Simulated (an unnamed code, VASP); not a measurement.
# Cross-check of Al2O3 (Corundum) between VASP and the unnamed code, part 2 of 2

One calculation is typed for both programs; each brings its own data sets. How far apart do they land? The cell is taken from a series of runs on this material, whose earlier steps may have relaxed, scaled, displaced or heated it; both programs get it as it stands.

VASP 6.6.1 and the unnamed code.

So far: Set-up; the unnamed code: G0W0 gap, PBE.

## (3) VASP: G0W0 gap, PBE

Level of this step: G0W0 on PBE; plane waves and PAW (Al_GW, O_GW) (VASP).

The same cell, functional and mesh now go to VASP, with its own data sets.

Lines of VASP's logs that name or quote its potential files are left out.

The run reads the wave functions of an earlier VASP run, which isn't shown here.

INCAR reads:

```
SYSTEM = Al2O3
PREC = Accurate
ENCUT = 440
ISMEAR = 0
SIGMA = 0.01
LREAL = .FALSE.
GGA = PE
NBANDS = 344
ALGO = EVGW0
NELMGW = 1
ENCUTGW = 140
NOMEGA = 64
PRECFOCK = Fast
NBANDSGW = 32
LWAVE = .FALSE.
LCHARG = .FALSE.
```

POSCAR reads:

```
Al2O3
1.0
    2.3802500000      1.3742379782      4.3102073334
   -2.3802500000      1.3742379782      4.3102073334
    0.0000000000     -2.7484759565      4.3102073334
Al O
4 6
Direct
    0.3521823677      0.3521823677      0.3521823677
    0.1478176323      0.1478176323      0.1478176323
    0.6478176323      0.6478176323      0.6478176323
    0.8521823677      0.8521823677      0.8521823677
    0.5563711989      0.9436288011      0.2500000000
    0.2500000000      0.5563711989      0.9436288011
    0.9436288011      0.2500000000      0.5563711989
    0.4436288011      0.0563711989      0.7500000000
    0.7500000000      0.4436288011      0.0563711989
    0.0563711989      0.7500000000      0.4436288011
```

KPOINTS reads:

```
Automatic mesh
0
Gamma
4 4 4
0 0 0
```

PAW data sets: Al_GW and O_GW (PBE family, release 64).

Run with:

```sh
$ mpirun -np 8 vasp_std
```

Numbers of over 12 decimals in the logs are rounded to 6 here.

The program printed:

```text
[banner, memory and clock lines left out]
running    8 mpi-ranks, on    1 nodes
 distrk:  each k-point on    8 cores,    1 groups
 distr:  one band on    1 cores,    8 groups

 POSCAR found type information on POSCAR AlO
 POSCAR found :  2 types and      10 ions
|                                                                             |
|           W    W    AA    RRRRR   N    N  II  N    N   GGGG   !!!           |
|           W    W   A  A   R    R  NN   N  II  NN   N  G    G  !!!           |
|           W    W  A    A  R    R  N N  N  II  N N  N  G       !!!           |
|           W WW W  AAAAAA  RRRRR   N  N N  II  N  N N  G  GGG   !            |
|           WW  WW  A    A  R   R   N   NN  II  N   NN  G    G                |
|           W    W  A    A  R    R  N    N  II  N    N   GGGG   !!!           |
|                                                                             |
|     For optimal performance we recommend to set                             |
|       NCORE = 2 up to number-of-cores-per-socket                            |
|     NCORE specifies how many cores store one orbital (NPAR=cpu/NCORE).      |
|     This setting can greatly improve the performance of VASP for DFT.       |
|     The default, NCORE=1 might be grossly inefficient on modern             |
|     multi-core architectures or massively parallel machines. Do your        |
|     Unfortunately you need to use the default for GW and RPA                |
|     calculations (for HF NCORE is supported but not extensively tested      |
|     yet).                                                                   |
|                                                                             |

|                                                                             |
|           W    W    AA    RRRRR   N    N  II  N    N   GGGG   !!!           |
|           W    W   A  A   R    R  NN   N  II  NN   N  G    G  !!!           |
|           W    W  A    A  R    R  N N  N  II  N N  N  G       !!!           |
|           W WW W  AAAAAA  RRRRR   N  N N  II  N  N N  G  GGG   !            |
|           WW  WW  A    A  R   R   N   NN  II  N   NN  G    G                |
|           W    W  A    A  R    R  N    N  II  N    N   GGGG   !!!           |
|                                                                             |
|     The default for ENCUTGWSOFT is different in this version of VASP.       |
|     please manually set ENCUTGWSOFT =140 in the INCAR file.                 |
|                                                                             |

 LDA part: xc-table for (Slater+PW92), standard interpolation
 found WAVECAR, reading the header
 POSCAR, INCAR and KPOINTS ok, starting setup
 FFT: planning ... GRIDC
 FFT: planning ... GRID_SOFT
 FFT: planning ... GRID
 reading WAVECAR
 the WAVECAR file was read successfully
 initial charge from wavefunction

 The Fermi energy was updated, please check that it is located mid-gap
 values below the HOMO (VB) or above the LUMO (CB) will cause erroneous energies
 E-fermi :   8.3538

 calculate exact exchange contribution
 the WAVEDER file was read successfully
energies w=
    0.000    0.000    0.655    0.000    1.308    0.000    1.958    0.000
    2.604    0.000    3.244    0.000    3.878    0.000    4.505    0.000
    5.123    0.000    5.734    0.000    6.336    0.000    6.929    0.000
    7.515    0.000    8.093    0.000    8.663    0.000    9.227    0.000
    9.785    0.000   10.337    0.000   10.886    0.000   11.432    0.000
   11.975    0.000   12.518    0.000   13.061    0.000   13.606    0.000
   14.153    0.000   14.705    0.000   15.263    0.000   15.828    0.000
   16.402    0.000   16.988    0.000   17.586    0.000   18.200    0.000
   18.832    0.000   19.484    0.000   20.160    0.000   20.862    0.000
   21.595    0.000   22.363    0.000   23.171    0.000   24.024    0.000
   24.929    0.000   25.894    0.000   26.926    0.000   28.038    0.000
   29.241    0.000   30.550    0.000   31.984    0.000   33.563    0.000
   35.317    0.000   37.279    0.000   39.491    0.000   42.010    0.000
   44.907    0.000   48.278    0.000   52.252    0.000   57.011    0.000
   62.812    0.000   70.040    0.000   79.289    0.000   91.532    0.000
  108.485    0.000  133.468    0.000  173.871    0.000  250.135    0.000
 responsefunction array rank=     336
 LDA part: xc-table for (Slater+PW92), standard interpolation

 allocating   8 responsefunctions rank=   336
 shmem allocating  64 responsefunctions rank=   336
 response function shared by NCSHMEM nodes    1
 Doing            8  frequencies on each core in blocks of           64
NQ=   1    0.0000    0.0000    0.0000,
|.........|.........|.........|.........|.........|.........|.........|.........
 performed       1269000 updates of chi_q(r,r)
 total number of BLAS operations       1046.28 Gflops
NQ=   2    0.2500    0.0000    0.0000,
|.........|.........|.........|.........|.........|.........|.........|.........
 performed       3528000 updates of chi_q(r,r)
 total number of BLAS operations       2851.65 Gflops
NQ=   3    0.5000    0.0000    0.0000,
|.........|.........|.........|.........|.........|.........|.........|.........
 performed       5237000 updates of chi_q(r,r)
 total number of BLAS operations       4165.96 Gflops
NQ=   4    0.2500    0.2500    0.0000,
|.........|.........|.........|.........|.........|.........|.........|.........
 performed       7496000 updates of chi_q(r,r)
 total number of BLAS operations       6040.54 Gflops
NQ=   5    0.5000    0.2500    0.0000,
|.........|.........|.........|.........|.........|.........|.........|.........
 performed       9888000 updates of chi_q(r,r)
 total number of BLAS operations       7951.44 Gflops
NQ=   6   -0.2500    0.2500    0.0000,
|.........|.........|.........|.........|.........|.........|.........|.........
 performed      12147000 updates of chi_q(r,r)
 total number of BLAS operations       9722.69 Gflops
NQ=   7    0.5000    0.5000    0.0000,
|.........|.........|.........|.........|.........|.........|.........|.........
 performed      13856000 updates of chi_q(r,r)
 total number of BLAS operations      11212.07 Gflops
NQ=   8    0.2500    0.2500    0.2500,
|.........|.........|.........|.........|.........|.........|.........|.........
 performed      15323000 updates of chi_q(r,r)
 total number of BLAS operations      12391.72 Gflops
NQ=   9    0.5000    0.2500    0.2500,
|.........|.........|.........|.........|.........|.........|.........|.........
 performed      17582000 updates of chi_q(r,r)
 total number of BLAS operations      14266.30 Gflops
NQ=  10   -0.2500    0.2500    0.2500,
|.........|.........|.........|.........|.........|.........|.........|.........
 performed      19841000 updates of chi_q(r,r)
 total number of BLAS operations      16140.88 Gflops
NQ=  11    0.5000    0.5000    0.2500,
|.........|.........|.........|.........|.........|.........|.........|.........
 performed      22100000 updates of chi_q(r,r)
 total number of BLAS operations      18027.13 Gflops
NQ=  12   -0.2500    0.5000    0.2500,
|.........|.........|.........|.........|.........|.........|.........|.........
 performed      24359000 updates of chi_q(r,r)
 total number of BLAS operations      19855.42 Gflops
NQ=  13    0.5000    0.5000    0.5000,
|.........|.........|.........|.........|.........|.........|.........|.........
 performed      25628000 updates of chi_q(r,r)
 total number of BLAS operations      20856.56 Gflops
 resolving degeneracies of screened two electron integrals

 calculate QP shifts <psi_nk| G(iteration)W_0 |psi_nk>: iteration 1
 entering main loop
```

OUTCAR, selected parts (step 3):

```text
ion  position               nearest neighbor table
   1  0.352  0.352  0.352-   9 1.85  10 1.85   8 1.85   7 1.97   5 1.97   6 1.97
   2  0.148  0.148  0.148-  10 1.85   9 1.85   8 1.85   6 1.97   5 1.97   7 1.97
   3  0.648  0.648  0.648-   6 1.85   7 1.85   5 1.85  10 1.97   8 1.97   9 1.97
   4  0.852  0.852  0.852-   7 1.85   6 1.85   5 1.85   9 1.97   8 1.97  10 1.97
   5  0.556  0.944  0.250-   3 1.85   4 1.85   1 1.97   2 1.97
   6  0.250  0.556  0.944-   3 1.85   4 1.85   2 1.97   1 1.97
   7  0.944  0.250  0.556-   4 1.85   3 1.85   1 1.97   2 1.97
   8  0.444  0.056  0.750-   1 1.85   2 1.85   3 1.97   4 1.97
   9  0.750  0.444  0.056-   1 1.85   2 1.85   4 1.97   3 1.97
  10  0.056  0.750  0.444-   2 1.85   1 1.85   3 1.97   4 1.97

  LATTYP: Found a trigonal (rhomboedric) cell.
 ALAT       =     5.1119475095
 COS(alpha) =     0.5663869225

 Subroutine GETGRP returns: Found 12 space group operations
 (whereof  6 operations were pure point group operations)

The static configuration has the point symmetry S_6 .
 The point group associated with its full space group is D_3d.

 Found     13 irreducible k-points:

   k-points           NKPTS =     13   k-points in BZ     NKDIM =     64   number of bands    NBANDS=    344

   dimension x,y,z NGX =    36 NGY =   36 NGZ =   36
   dimension x,y,z NGXF=    72 NGYF=   72 NGZF=   72

   ENCUT  =  440.0 eV  32.34 Ry    5.69 a.u.   8.74  8.74  8.74*2*pi/ulx,y,z

   NELECT =      48.0000    total number of electrons

  energy-cutoff  :      440.00
  volume of cell :       84.59
      direct lattice vectors                 reciprocal lattice vectors
     2.380250000  1.374237978  4.310207333     0.210061968  0.121279334  0.077335800
    -2.380250000  1.374237978  4.310207333    -0.210061968  0.121279334  0.077335800
     0.000000000 -2.748475957  4.310207333     0.000000000 -0.242558668  0.077335800

 k-points in reciprocal lattice and weights: Automatic mesh
   0.00000000  0.00000000  0.00000000       0.016
   0.25000000  0.00000000  0.00000000       0.094
   0.50000000  0.00000000  0.00000000       0.047
   0.25000000  0.25000000  0.00000000       0.094
   0.50000000  0.25000000  0.00000000       0.188
  -0.25000000  0.25000000  0.00000000       0.094
   0.50000000  0.50000000  0.00000000       0.047
   0.25000000  0.25000000  0.25000000       0.031
   0.50000000  0.25000000  0.25000000       0.094
  -0.25000000  0.25000000  0.25000000       0.094
   0.50000000  0.50000000  0.25000000       0.094
  -0.25000000  0.50000000  0.25000000       0.094
   0.50000000  0.50000000  0.50000000       0.016

 E-fermi :   8.3538

 QP shifts <psi_nk| G(iteration)W_0 |psi_nk>: iteration 1
 for sc-GW calculations column KS-energies equals QP-energies in previous step
 and V_xc(KS)=  KS-energies - (<T + V_ion + V_H > + <T+V_H+V_ion>^1  + <V_x>^1)
 k-point   1 :       0.0000    0.0000    0.0000
  band No.  KS-energies  QP-energies   sigma(KS)   V_xc(KS)     V^pw_x(r,r')   Z            occupation Imag(sigma)
    ...
     21       4.7027       3.2744     -21.2476     -19.4649     -25.4134       0.8012       2.0000       0.0701
     22       5.1442       3.8507     -21.7950     -20.1912     -25.7849       0.8065       2.0000       0.0655
     23       5.1442       3.8507     -21.7950     -20.1912     -25.7849       0.8065       2.0000       0.0655
     24       5.2296       3.9657     -21.7323     -20.1653     -25.6812       0.8066       2.0000       0.0650
     25      11.4779      12.8103     -12.2726     -13.8453      -8.6002       0.8472       0.0000      -0.0480
     26      14.3415      15.6072     -10.0840     -11.5683      -5.9430       0.8528       0.0000      -0.0588
     27      16.0283      17.8132     -10.8591     -12.9791      -6.6084       0.8419       0.0000      -0.0602
     28      16.8342      18.3829     -10.6737     -12.5095      -6.2221       0.8436       0.0000      -0.0657
    ...

 k-point   2 :       0.2500    0.0000    0.0000
  band No.  KS-energies  QP-energies   sigma(KS)   V_xc(KS)     V^pw_x(r,r')   Z            occupation Imag(sigma)
    ...
     21       4.4410       2.9906     -21.0970     -19.2875     -25.2326       0.8015       2.0000       0.0703
     22       4.7636       3.3735     -21.3099     -19.5776     -25.3969       0.8025       2.0000       0.0685
     23       5.0426       3.7116     -21.6162     -19.9629     -25.6461       0.8051       2.0000       0.0665
     24       5.1081       3.8022     -21.6271     -20.0056     -25.6343       0.8054       2.0000       0.0662
     25      12.7326      14.2172     -13.0251     -14.7891      -9.3550       0.8416       0.0000      -0.0501
     26      15.3347      16.9316     -10.7994     -12.6871      -6.6167       0.8460       0.0000      -0.0589
     27      15.3485      16.7911     -10.8031     -12.5107      -6.6328       0.8448       0.0000      -0.0613
     28      15.9931      17.4513     -10.8739     -12.6086      -6.7031       0.8406       0.0000      -0.0628
    ...

 k-point   3 :       0.5000    0.0000    0.0000
  band No.  KS-energies  QP-energies   sigma(KS)   V_xc(KS)     V^pw_x(r,r')   Z            occupation Imag(sigma)
    ...
     21       4.2938       2.8000     -20.8791     -19.0137     -25.0248       0.8008       2.0000       0.0709
     22       4.2938       2.8000     -20.8791     -19.0137     -25.0248       0.8008       2.0000       0.0709
     23       4.9382       3.5711     -21.4050     -19.7036     -25.4773       0.8035       2.0000       0.0678
     24       4.9382       3.5711     -21.4050     -19.7036     -25.4773       0.8035       2.0000       0.0678
     25      14.7082      16.2314     -12.0466     -13.8624      -8.0343       0.8388       0.0000      -0.0587
     26      14.7082      16.2314     -12.0466     -13.8624      -8.0343       0.8388       0.0000      -0.0587
     27      14.9215      16.4847     -11.1394     -12.9886      -6.9884       0.8454       0.0000      -0.0585
     28      14.9215      16.4847     -11.1394     -12.9886      -6.9884       0.8454       0.0000      -0.0585
    ...

 k-point   4 :       0.2500    0.2500    0.0000
  band No.  KS-energies  QP-energies   sigma(KS)   V_xc(KS)     V^pw_x(r,r')   Z            occupation Imag(sigma)
    ...
     21       4.2434       2.8230     -21.1378     -19.3709     -25.1505       0.8039       2.0000       0.0679
     22       4.6098       3.1680     -21.0985     -19.2985     -25.2420       0.8010       2.0000       0.0701
     23       4.9542       3.6220     -21.4711     -19.8168     -25.4638       0.8053       2.0000       0.0662
     24       5.0312       3.6986     -21.6122     -19.9564     -25.6403       0.8048       2.0000       0.0665
     25      12.9937      14.5013     -13.0631     -14.8593      -9.3669       0.8394       0.0000      -0.0509
     26      15.3658      16.7998     -10.8909     -12.5911      -6.7344       0.8434       0.0000      -0.0615
     27      15.4060      17.0120     -10.8464     -12.7464      -6.6584       0.8452       0.0000      -0.0590
     28      15.9764      17.4376     -10.6167     -12.3491      -6.4048       0.8435       0.0000      -0.0625
    ...

[... 4 further parts left out ...]
```

## (4) Differences

Known differences besides the potentials themselves: fixed occupations in the unnamed code, narrow Gaussian smearing in VASP; the cutoff is 420 eV in the unnamed code and 440 eV in VASP; VASP leaves aspherical gradient terms in its spheres out (LASPH is not set), the unnamed code keeps them; the unnamed code integrates over frequency by contour deformation, VASP on a grid of NOMEGA points; the unnamed code's G0W0 levels solve the quasiparticle equation, VASP's are linearised. Total energies have different zeros and are not compared.

Both answers:

| quantity | unnamed code | VASP | difference |
| --- | --- | --- | --- |
| G0W0 gap on the mesh (eV) | 8.91 | 8.84 | +0.06 |
| Kohn-Sham gap under it (eV) | 6.25 | 6.25 | 0.00 |

## (5) Results

| Property | Result |
| --- | --- |
| difference in G0W0 gap on the mesh (G0W0 gap, PBE) | 0.064 eV |

The difference in G0W0 gap on the mesh is 0.064 eV (G0W0 gap, PBE). How closely two codes agree says nothing of how well the functional describes the real material.

[Lines on the potential files, build, host, timing and source positions are cut from VASP's logs without a mark.]

[Logs are printed without paths, hosts, clocks, repeated set-up lines and the standing remarks that a program may print on its own settings, such as how far it seeks lower states.]

[Hosts, paths, dates, database ids (printed as entryN), source tags and the programs' standing remarks are cut or masked in the printed files.]

[VASP runs that did not converge can be left out without a line of their own.]
